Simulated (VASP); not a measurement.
# CoMo (P-6m2) in VASP: notebook

CoMo is run at these levels: PBEsol; tasks: single point.

All numbers are computed with VASP 6.6.1; they aren't measurements. Logs are shortened: lines on timing, memory, paths and dates and some standing lists are left out, and cuts for length are marked.

## (1) The cell of the first run

Symmetry: P-6m2, No. 187, hexagonal system. Conventional cell: a = 2.695 Å, b = 2.695 Å, c = 4.184 Å, α = 90.00°, β = 90.00°, γ = 120.00°. Within 3.4 Å of Co (site symmetry -6m2) lie 6 Mo at 2.61 Å and 6 Co at 2.69 Å. Mo (site symmetry -6m2) has 6 Co at 2.61 Å and 6 Mo at 2.69 Å within 3.4 Å.

## (2) Single point, PBEsol, collinear spin, zero start

INCAR reads:

```
SYSTEM = CoMo
PREC = Accurate
ENCUT = 600
EDIFF = 1E-6
ISMEAR = -1
SIGMA = 0.1
LREAL = .FALSE.
LASPH = .TRUE.
NELM = 200
ALGO = Normal
ISIF = 2
LWAVE = .FALSE.
LCHARG = .TRUE.
ISPIN = 2
MAGMOM = 0 0
LORBIT = 11
NUPDOWN = 0.0
LMAXMIX = 4
GGA = PS
LELF = .TRUE.
LVHAR = .TRUE.
NBANDS = 22
GGA_COMPAT = .FALSE.
```

KPOINTS reads:

```
regular mesh
0
G
  13 13 7
  0 0 0
```

POSCAR reads:

```
CoMo
1.0
    2.6949280000      0.0000000000      0.0000000000
   -1.3474640000      2.3338761094      0.0000000000
    0.0000000000      0.0000000000      4.1836180000
Co Mo
1 1
Direct
    0.6666666667      0.3333333333      0.5000000000
    0.3333333333      0.6666666667      0.0000000000
```

Potentials or basis: VASP PAW PBE potentials, release 64 (Co, Mo_sv).

The run is started by

```
$ cat potpaw_PBE.64/Co/POTCAR potpaw_PBE.64/Mo_sv/POTCAR > POTCAR
$ mpirun -np 1 vasp_std > vasp.out
```

OUTCAR:

```text
SYSTEM = CoMo
   PREC = Accurate
   ENCUT = 600
   EDIFF = 1E-6
   ISMEAR = -1
   LREAL = .FALSE.
   LASPH = .TRUE.
   NELM = 200
   ISIF = 2
   ISPIN = 2
   LORBIT = 11
   NUPDOWN = 0.0
   GGA = PS

 ion  position               nearest neighbor table
   1  0.667  0.333  0.500-   2 2.61   2 2.61   2 2.61   2 2.61   2 2.61   2 2.61
   2  0.333  0.667  0.000-   1 2.61   1 2.61   1 2.61   1 2.61   1 2.61   1 2.61

  LATTYP: Found a hexagonal cell.
 ALAT       =     2.6949280000
 C/A-ratio  =     1.5524043685

  Lattice vectors:

 A1 = (   2.6949280000,   0.0000000000,   0.0000000000)
 A2 = (  -1.3474640000,   2.3338761094,   0.0000000000)
 A3 = (   0.0000000000,   0.0000000000,   4.1836180000)

Analysis of symmetry for initial positions (statically):
=====================================================================
 Subroutine PRICEL returns:
 Original cell was already a primitive cell.

 Routine SETGRP: Setting up the symmetry group for a
 hexagonal supercell.

 Subroutine GETGRP returns: Found 12 space group operations
 (whereof 12 operations were pure point group operations)
 out of a pool of 24 trial point group operations.

The static configuration has the point symmetry D_3h.

Analysis of symmetry for dynamics (positions and initial velocities):
=====================================================================
 Subroutine PRICEL returns:
 Original cell was already a primitive cell.

 Routine SETGRP: Setting up the symmetry group for a
 hexagonal supercell.

 Subroutine GETGRP returns: Found 12 space group operations
 (whereof 12 operations were pure point group operations)
 out of a pool of 24 trial point group operations.

The dynamic configuration has the point symmetry D_3h.

Analysis of structural, dynamic, and magnetic symmetry:
=====================================================================
 Subroutine PRICEL returns:
 Original cell was already a primitive cell.

 Routine SETGRP: Setting up the symmetry group for a
 hexagonal supercell.

 Subroutine GETGRP returns: Found 12 space group operations
 (whereof 12 operations were pure point group operations)
 out of a pool of 24 trial point group operations.

The overall configuration has the point symmetry D_3h.

 Subroutine INISYM returns: Found 12 space group operations
 (whereof 12 operations are pure point group operations),
 and found     1 'primitive' translations

----------------------------------------------------------------------------------------

                                     Primitive cell

  volume of cell :      26.3134

  direct lattice vectors                    reciprocal lattice vectors
     2.694928000  0.000000000  0.000000000     0.371067427  0.214235879  0.000000000
    -1.347464000  2.333876109  0.000000000     0.000000000  0.428471758  0.000000000
     0.000000000  0.000000000  4.183618000     0.000000000  0.000000000  0.239027559

  length of vectors
     2.694928000  2.694928000  4.183618000     0.428471758  0.428471758  0.239027559

  position of ions in fractional coordinates (direct lattice)
     0.666666667  0.333333333  0.500000000
     0.333333333  0.666666667  0.000000000

  ion indices of the primitive-cell ions
   primitive index   ion index
                 1           1
                 2           2

----------------------------------------------------------------------------------------

 KPOINTS: regular mesh

Automatic generation of k-mesh.
 Grid dimensions read from file:
 generate k-points for:   13   13    7

 Generating k-lattice:

  Cartesian coordinates                     Fractional coordinates (reciprocal lattice)
     0.028543648  0.016479683  0.000000000     0.076923077  0.000000000  0.000000000
     0.000000000  0.032959366  0.000000000     0.000000000  0.076923077  0.000000000
     0.000000000  0.000000000  0.034146794     0.000000000  0.000000000  0.142857143

  Length of vectors
     0.032959366  0.032959366  0.034146794

  Shift w.r.t. Gamma in fractional coordinates (k-lattice)
     0.000000000  0.000000000  0.000000000

 Subroutine IBZKPT returns following result:
 ===========================================

 Found     84 irreducible k-points:

 Following reciprocal coordinates:
            Coordinates               Weight
  0.000000  0.000000  0.000000      1.000000
  0.076923  0.000000  0.000000      6.000000
  0.153846  0.000000  0.000000      6.000000
  0.230769  0.000000  0.000000      6.000000
  0.307692  0.000000  0.000000      6.000000
  0.384615  0.000000  0.000000      6.000000
[... 16 lines left out ...]
  0.076923  0.000000  0.142857     12.000000
  0.153846  0.000000  0.142857     12.000000
 [... further k-points ...]
   k-points           NKPTS =     84   k-points in BZ     NKDIM =     84   number of bands    NBANDS=     22
   number of dos      NEDOS =    301   number of ions     NIONS =      2
   total plane-waves  NPLWV =  20736
   dimension x,y,z NGX =    24 NGY =   24 NGZ =   36
   dimension x,y,z NGXF=    48 NGYF=   48 NGZF=   72
   ions per type =               1   1
   NGX,Y,Z   is equivalent  to a cutoff of  14.81, 14.81, 14.31 a.u.
   NGXF,Y,Z  is equivalent  to a cutoff of  29.61, 29.61, 28.61 a.u.
 SYSTEM =  CoMo
   PREC   = accura    normal or accurate (medium, high low for compatibility)
   ISTART =      0    job   : 0-new  1-cont  2-samecut
   ICHARG =      2    charge: 1-file 2-atom 10-const
   ISPIN  =      2    spin polarized calculation?
   LNONCOLLINEAR =      F non collinear calculations
   LSORBIT =      F    spin-orbit coupling
   LASPH  =      T    aspherical Exc in radial PAW
   ENCUT  =  600.0 eV  44.10 Ry    6.64 a.u.   5.38  5.38  8.36*2*pi/ulx,y,z
   NELM   =    200;   NELMIN=  2; NELMDL= -5     # of ELM steps
   EDIFF  = 0.1E-05   stopping-criterion for ELM
   LREAL  =      F    real-space projection
   EDIFFG = 0.1E-04   stopping-criterion for IOM
   NSW    =      0    number of steps for IOM
   IBRION =     -1    ionic relax: 0-MD 1-quasi-New 2-CG
   NFREE  =      0    steps in history (QN), initial steepest desc. (CG)
   ISIF   =      2    stress and relaxation
   ISYM   =      2    0-nonsym 1-usesym 2-fastsym
   POTIM  = 0.5000    time-step for ionic-motion
   TEBEG  =    0.0;   TEEND  =   0.0 temperature during run
   PSTRESS=    0.0 pullay stress
   NELECT =      23.0000    total number of electrons
   NUPDOWN=       0.0000    fix difference up-down
   EMIN   =  10.00;   EMAX   =-10.00  energy-range for DOS
   EFERMI =   0.00;   METHOD = LEGACY
   ISMEAR =    -1;   SIGMA  =   0.10  broadening in eV -4-tet -1-fermi 0-gaus
   EFERMI_NEDOS =   21; number of points for ismear=-14 and -15
   IALGO  =     38    algorithm
   IMIX   =      4    mixing-type and parameters
     AMIX     =   0.40;   BMIX     =  1.00
     AMIX_MAG =   1.60;   BMIX_MAG =  1.00
  volume/ion in A,a.u.               =      13.16        88.79
  Fermi-wavevector in a.u.,A,eV,Ry     =   1.565279  2.957949 33.335615  2.450099
  Thomas-Fermi vector in A             =   2.667779
   LORBIT       =     11    0 simple, 1 ext, 2 COOP (PROOUT), +10 PAW based schemes
   GGA     = PS    functional components
   LHFCALC =     F    Hartree Fock is set to
   AEXX    =    0.0000 exact exchange contribution
   IVDW    =     0    specifies the selected vdW correction
   LEPSILON=     F    determine dielectric tensor
   LRPA    =     F    only Hartree local field effects (RPA)
 spin polarized calculation
  energy-cutoff  :      600.00
  volume of cell :       26.31
 maximum number of plane-waves:       905
 NGX is ok and might be reduce to    24
   NGX = 11   NGY = 11   NGZ = 17

 number of electron      23.0000001 magnetization       0.0000000

 number of electron      23.0000001 magnetization      -0.0000000

 Free energy of the ion-electron system (eV)
  ---------------------------------------------------
  ext. energy  EPLUGINS =         0.00000000
  ---------------------------------------------------
  free energy    TOTEN  =       -19.15252796 eV

  energy without entropy =      -19.06606891  energy(sigma->0) =      -19.10929844

 E-fermi :  11.2924     XC(G=0): -13.5630

 val. band max:       11.2747667434   @ k =   0.3846   0.1538   0.2857
 cond. band min:      11.3038050304   @ k =   0.3077   0.0769   0.2857
 fundamental gap:      0.0290382870
 Fermi energy:        11.2923748653

 spin component 1

 k-point     1 :       0.0000    0.0000    0.0000
  band No.  band energies     occupation
      1     -49.4813      1.00000
      2     -23.6410      1.00000
      3     -22.7327      1.00000
      4     -22.7327      1.00000
      5       3.5586      1.00000
      6       6.4822      1.00000
[... 14 lines left out ...]
     21      32.6256      0.00000
     22      32.8874      0.00000

 k-point     2 :       0.0769    0.0000    0.0000
  band No.  band energies     occupation
      1     -49.4664      1.00000
      2     -23.6272      1.00000
      3     -22.8276      1.00000
      4     -22.7538      1.00000
      5       3.7633      1.00000
      6       6.6629      1.00000
[... 14 lines left out ...]
     21      31.3715      0.00000
     22      32.4937      0.00000

 k-point     3 :       0.1538    0.0000    0.0000
  band No.  band energies     occupation
      1     -49.4251      1.00000
      2     -23.5889      1.00000
      3     -23.0860      1.00000
      4     -22.8119      1.00000
      5       4.3384      1.00000
      6       7.1033      1.00000
[... 14 lines left out ...]
     21      30.2767      0.00000
     22      31.7850      0.00000
[... 476 lines left out ...]
 k-point    23 :       0.0769    0.0000    0.1429
  band No.  band energies     occupation
      1     -49.4662      1.00000
      2     -23.6323      1.00000
      3     -22.8275      1.00000
      4     -22.7539      1.00000
      5       3.9933      1.00000
      6       6.6966      1.00000
[... 14 lines left out ...]
     21      31.2973      0.00000
     22      32.3613      0.00000

 k-point    24 :       0.1538    0.0000    0.1429
  band No.  band energies     occupation
      1     -49.4249      1.00000
      2     -23.5933      1.00000
      3     -23.0857      1.00000
      4     -22.8120      1.00000
      5       4.5505      1.00000
      6       7.1579      1.00000
[... 14 lines left out ...]
     21      29.8299      0.00000
     22      31.8969      0.00000

 [... further k-points ...]

 spin component 2

 k-point     1 :       0.0000    0.0000    0.0000
  band No.  band energies     occupation
      1     -49.4813      1.00000
      2     -23.6410      1.00000
      3     -22.7327      1.00000
      4     -22.7327      1.00000
      5       3.5586      1.00000
      6       6.4822      1.00000
[... 14 lines left out ...]
     21      32.6256      0.00000
     22      32.8874      0.00000

 k-point     2 :       0.0769    0.0000    0.0000
  band No.  band energies     occupation
      1     -49.4664      1.00000
      2     -23.6272      1.00000
      3     -22.8276      1.00000
      4     -22.7538      1.00000
      5       3.7633      1.00000
      6       6.6629      1.00000
[... 14 lines left out ...]
     21      31.3715      0.00000
     22      32.4937      0.00000

 k-point     3 :       0.1538    0.0000    0.0000
  band No.  band energies     occupation
      1     -49.4251      1.00000
      2     -23.5889      1.00000
      3     -23.0860      1.00000
      4     -22.8119      1.00000
      5       4.3384      1.00000
      6       7.1033      1.00000
[... 14 lines left out ...]
     21      30.2767      0.00000
     22      31.7850      0.00000
[... 476 lines left out ...]
 k-point    23 :       0.0769    0.0000    0.1429
  band No.  band energies     occupation
      1     -49.4662      1.00000
      2     -23.6323      1.00000
      3     -22.8275      1.00000
      4     -22.7539      1.00000
      5       3.9933      1.00000
      6       6.6966      1.00000
[... 14 lines left out ...]
     21      31.2973      0.00000
     22      32.3613      0.00000

 k-point    24 :       0.1538    0.0000    0.1429
  band No.  band energies     occupation
      1     -49.4249      1.00000
      2     -23.5933      1.00000
      3     -23.0857      1.00000
      4     -22.8120      1.00000
      5       4.5505      1.00000
      6       7.1579      1.00000
[... 14 lines left out ...]
     21      29.8299      0.00000
     22      31.8969      0.00000

 [... further k-points ...]
[... 5 lines left out ...]
  --------------------------------------------------------------------------------------
  -------------------------------------------------------------------------------------
  Total       -1.2840322     -1.2840322     -1.1491593      0.0000000     -0.0000000      0.0000000
  in kB      -78.1824945    -78.1824945    -69.9703153      0.0000000     -0.0000000      0.0000000
  external PRESSURE =     -75.4451014 kB  Pullay stress =       0.0000000 kB

 VOLUME and BASIS-vectors are now :
 -----------------------------------------------------------------------------
  energy-cutoff  :      600.00
  volume of cell :       26.31
      direct lattice vectors                 reciprocal lattice vectors
     2.694928000  0.000000000  0.000000000     0.371067427  0.214235879  0.000000000
    -1.347464000  2.333876109  0.000000000     0.000000000  0.428471758  0.000000000
     0.000000000  0.000000000  4.183618000     0.000000000  0.000000000  0.239027559

 POSITION                                       TOTAL-FORCE (eV/Angst)
 -----------------------------------------------------------------------------------
      1.34746      0.77796      2.09181         0.000000     -0.000000      0.000000
     -0.00000      1.55592      0.00000        -0.000000      0.000000      0.000000
 -----------------------------------------------------------------------------------
    total drift:                                0.000000     -0.000000     -0.000000

  FREE ENERGIE OF THE ION-ELECTRON SYSTEM (eV)
  ---------------------------------------------------
  free  energy   TOTEN  =       -19.1525279611 eV

  energy  without entropy=      -19.0660689115  energy(sigma->0) =      -19.10929844

 total charge

# of ion       s       p       d       tot
------------------------------------------
    1        0.471   0.494   7.303   8.268
    2        2.410   6.198   4.007  12.615
--------------------------------------------------
tot          2.881   6.692  11.310  20.883

 magnetization (x)

# of ion       s       p       d       tot
------------------------------------------
    1        0.000   0.000   0.000   0.000
    2       -0.000  -0.000  -0.000  -0.000
--------------------------------------------------
tot          0.000   0.000  -0.000  -0.000
```

Wall time 52 s (1 thread of Intel Xeon 6975P-C (Granite Rapids), shared host); peak memory 0.23 GiB.

What came out:

| Quantity | Value |
| --- | --- |
| Free energy | -19.1525 eV |
| Pressure | -7.5 GPa |
| Net moment | 0.00 μB per cell |
| Valence electrons inside the program's atomic spheres | Co 8.27; Mo 12.62 |

Caveat: the cell stands under tension; the PAW data sets were made with another functional, which shifts forces and pressure a little; the total moment is fixed, so each spin has its own Fermi level.

## (3) Single point, PBEsol, collinear spin, ferromagnetic start

INCAR reads:

```
SYSTEM = CoMo
  PREC = Accurate
  ENCUT = 600
  EDIFF = 1E-6
  ISMEAR = -1
  SIGMA = 0.1
  LREAL = .FALSE.
  LASPH = .TRUE.
  NELM = 200
  ALGO = Normal
  ISIF = 2
  LWAVE = .FALSE.
  LCHARG = .TRUE.
  ISPIN = 2
  MAGMOM = 0.85 0.04
  LORBIT = 11
  NUPDOWN = 0.8
  LMAXMIX = 4
  GGA = PS
  LELF = .TRUE.
  LVHAR = .TRUE.
  NBANDS = 22
  GGA_COMPAT = .FALSE.
```

KPOINTS reads:

```
Automatic mesh
0
G
  13 13 7
  0 0 0
```

POSCAR is that of step 2.

Potentials or basis: VASP PAW PBE potentials, release 64 (Co, Mo_sv).

The run is started by

```
$ cat potpaw_PBE.64/Co/POTCAR potpaw_PBE.64/Mo_sv/POTCAR > POTCAR
$ mpirun -np 1 vasp_std > vasp.out
```

Run time: 58 s. Hardware: 1 thread of Intel Xeon 6975P-C (Granite Rapids), shared host; peak memory 0.23 GiB.

The run converged. Its results:

```
Free energy                                           : -19.1364 eV
Pressure                                              : -6.1 GPa
Net moment                                            : 0.80 μB per cell
Site moments                                          : Co +0.75; Mo +0.04 μB
Valence electrons inside the program's atomic spheres : Co 8.26; Mo 12.62
```

Stress tensor (GPa, compression positive):
```
-7.14  0.00  0.00
 0.00 -7.14  0.00
 0.00  0.00 -3.89
```

Caveat: the cell stands under tension; the PAW data sets were made with another functional, which shifts forces and pressure a little; the total moment is fixed, so each spin has its own Fermi level and the state may be an excited one.

## (4) Single point, PBEsol, collinear spin, ferromagnetic start

INCAR reads:

```
SYSTEM = CoMo
PREC = Accurate ; ENCUT = 600
EDIFF = 1E-6 ; ISMEAR = -1
SIGMA = 0.1 ; LREAL = .False.
LASPH = .True. ; NELM = 200
ALGO = Normal ; ISIF = 2
LWAVE = .False. ; LCHARG = .False.
ISPIN = 2 ; MAGMOM = 1.33 0.25
LORBIT = 11 ; NUPDOWN = 1.5
LMAXMIX = 4 ; GGA = PS
NBANDS = 22 ; GGA_COMPAT = .False.
```

KPOINTS reads:

```
Automatic mesh
0
Gamma
  13 13 7
  0 0 0
```

POSCAR is that of step 3.

The run is started by

```
$ cat potpaw_PBE.64/Co/POTCAR potpaw_PBE.64/Mo_sv/POTCAR > POTCAR
$ mpirun -np 1 vasp_std > vasp.out
```

Wall time 57 s (1 thread of Intel Xeon 6975P-C (Granite Rapids), shared host); peak memory 0.23 GiB.

Results (log left out):

```yaml
Free_energy: -19.0132 eV
Pressure: -3.2 GPa
Net_moment: 1.50 μB per cell
Site_moments: Co +1.19; Mo +0.27 μB
Valence_electrons_inside_the_program's_atomic_spheres: Co 8.25; Mo 12.63
```

Stress tensor (GPa, compression positive):
```
-5.02  0.00  0.00
 0.00 -5.02  0.00
 0.00  0.00  0.31
```

Caveat: the stress differs along the axes, from -5 to 0 GPa; the PAW data sets were made with another functional, which shifts forces and pressure a little; the total moment is fixed, so each spin has its own Fermi level and the state may be an excited one.

(Continued in part 2 of 2.)
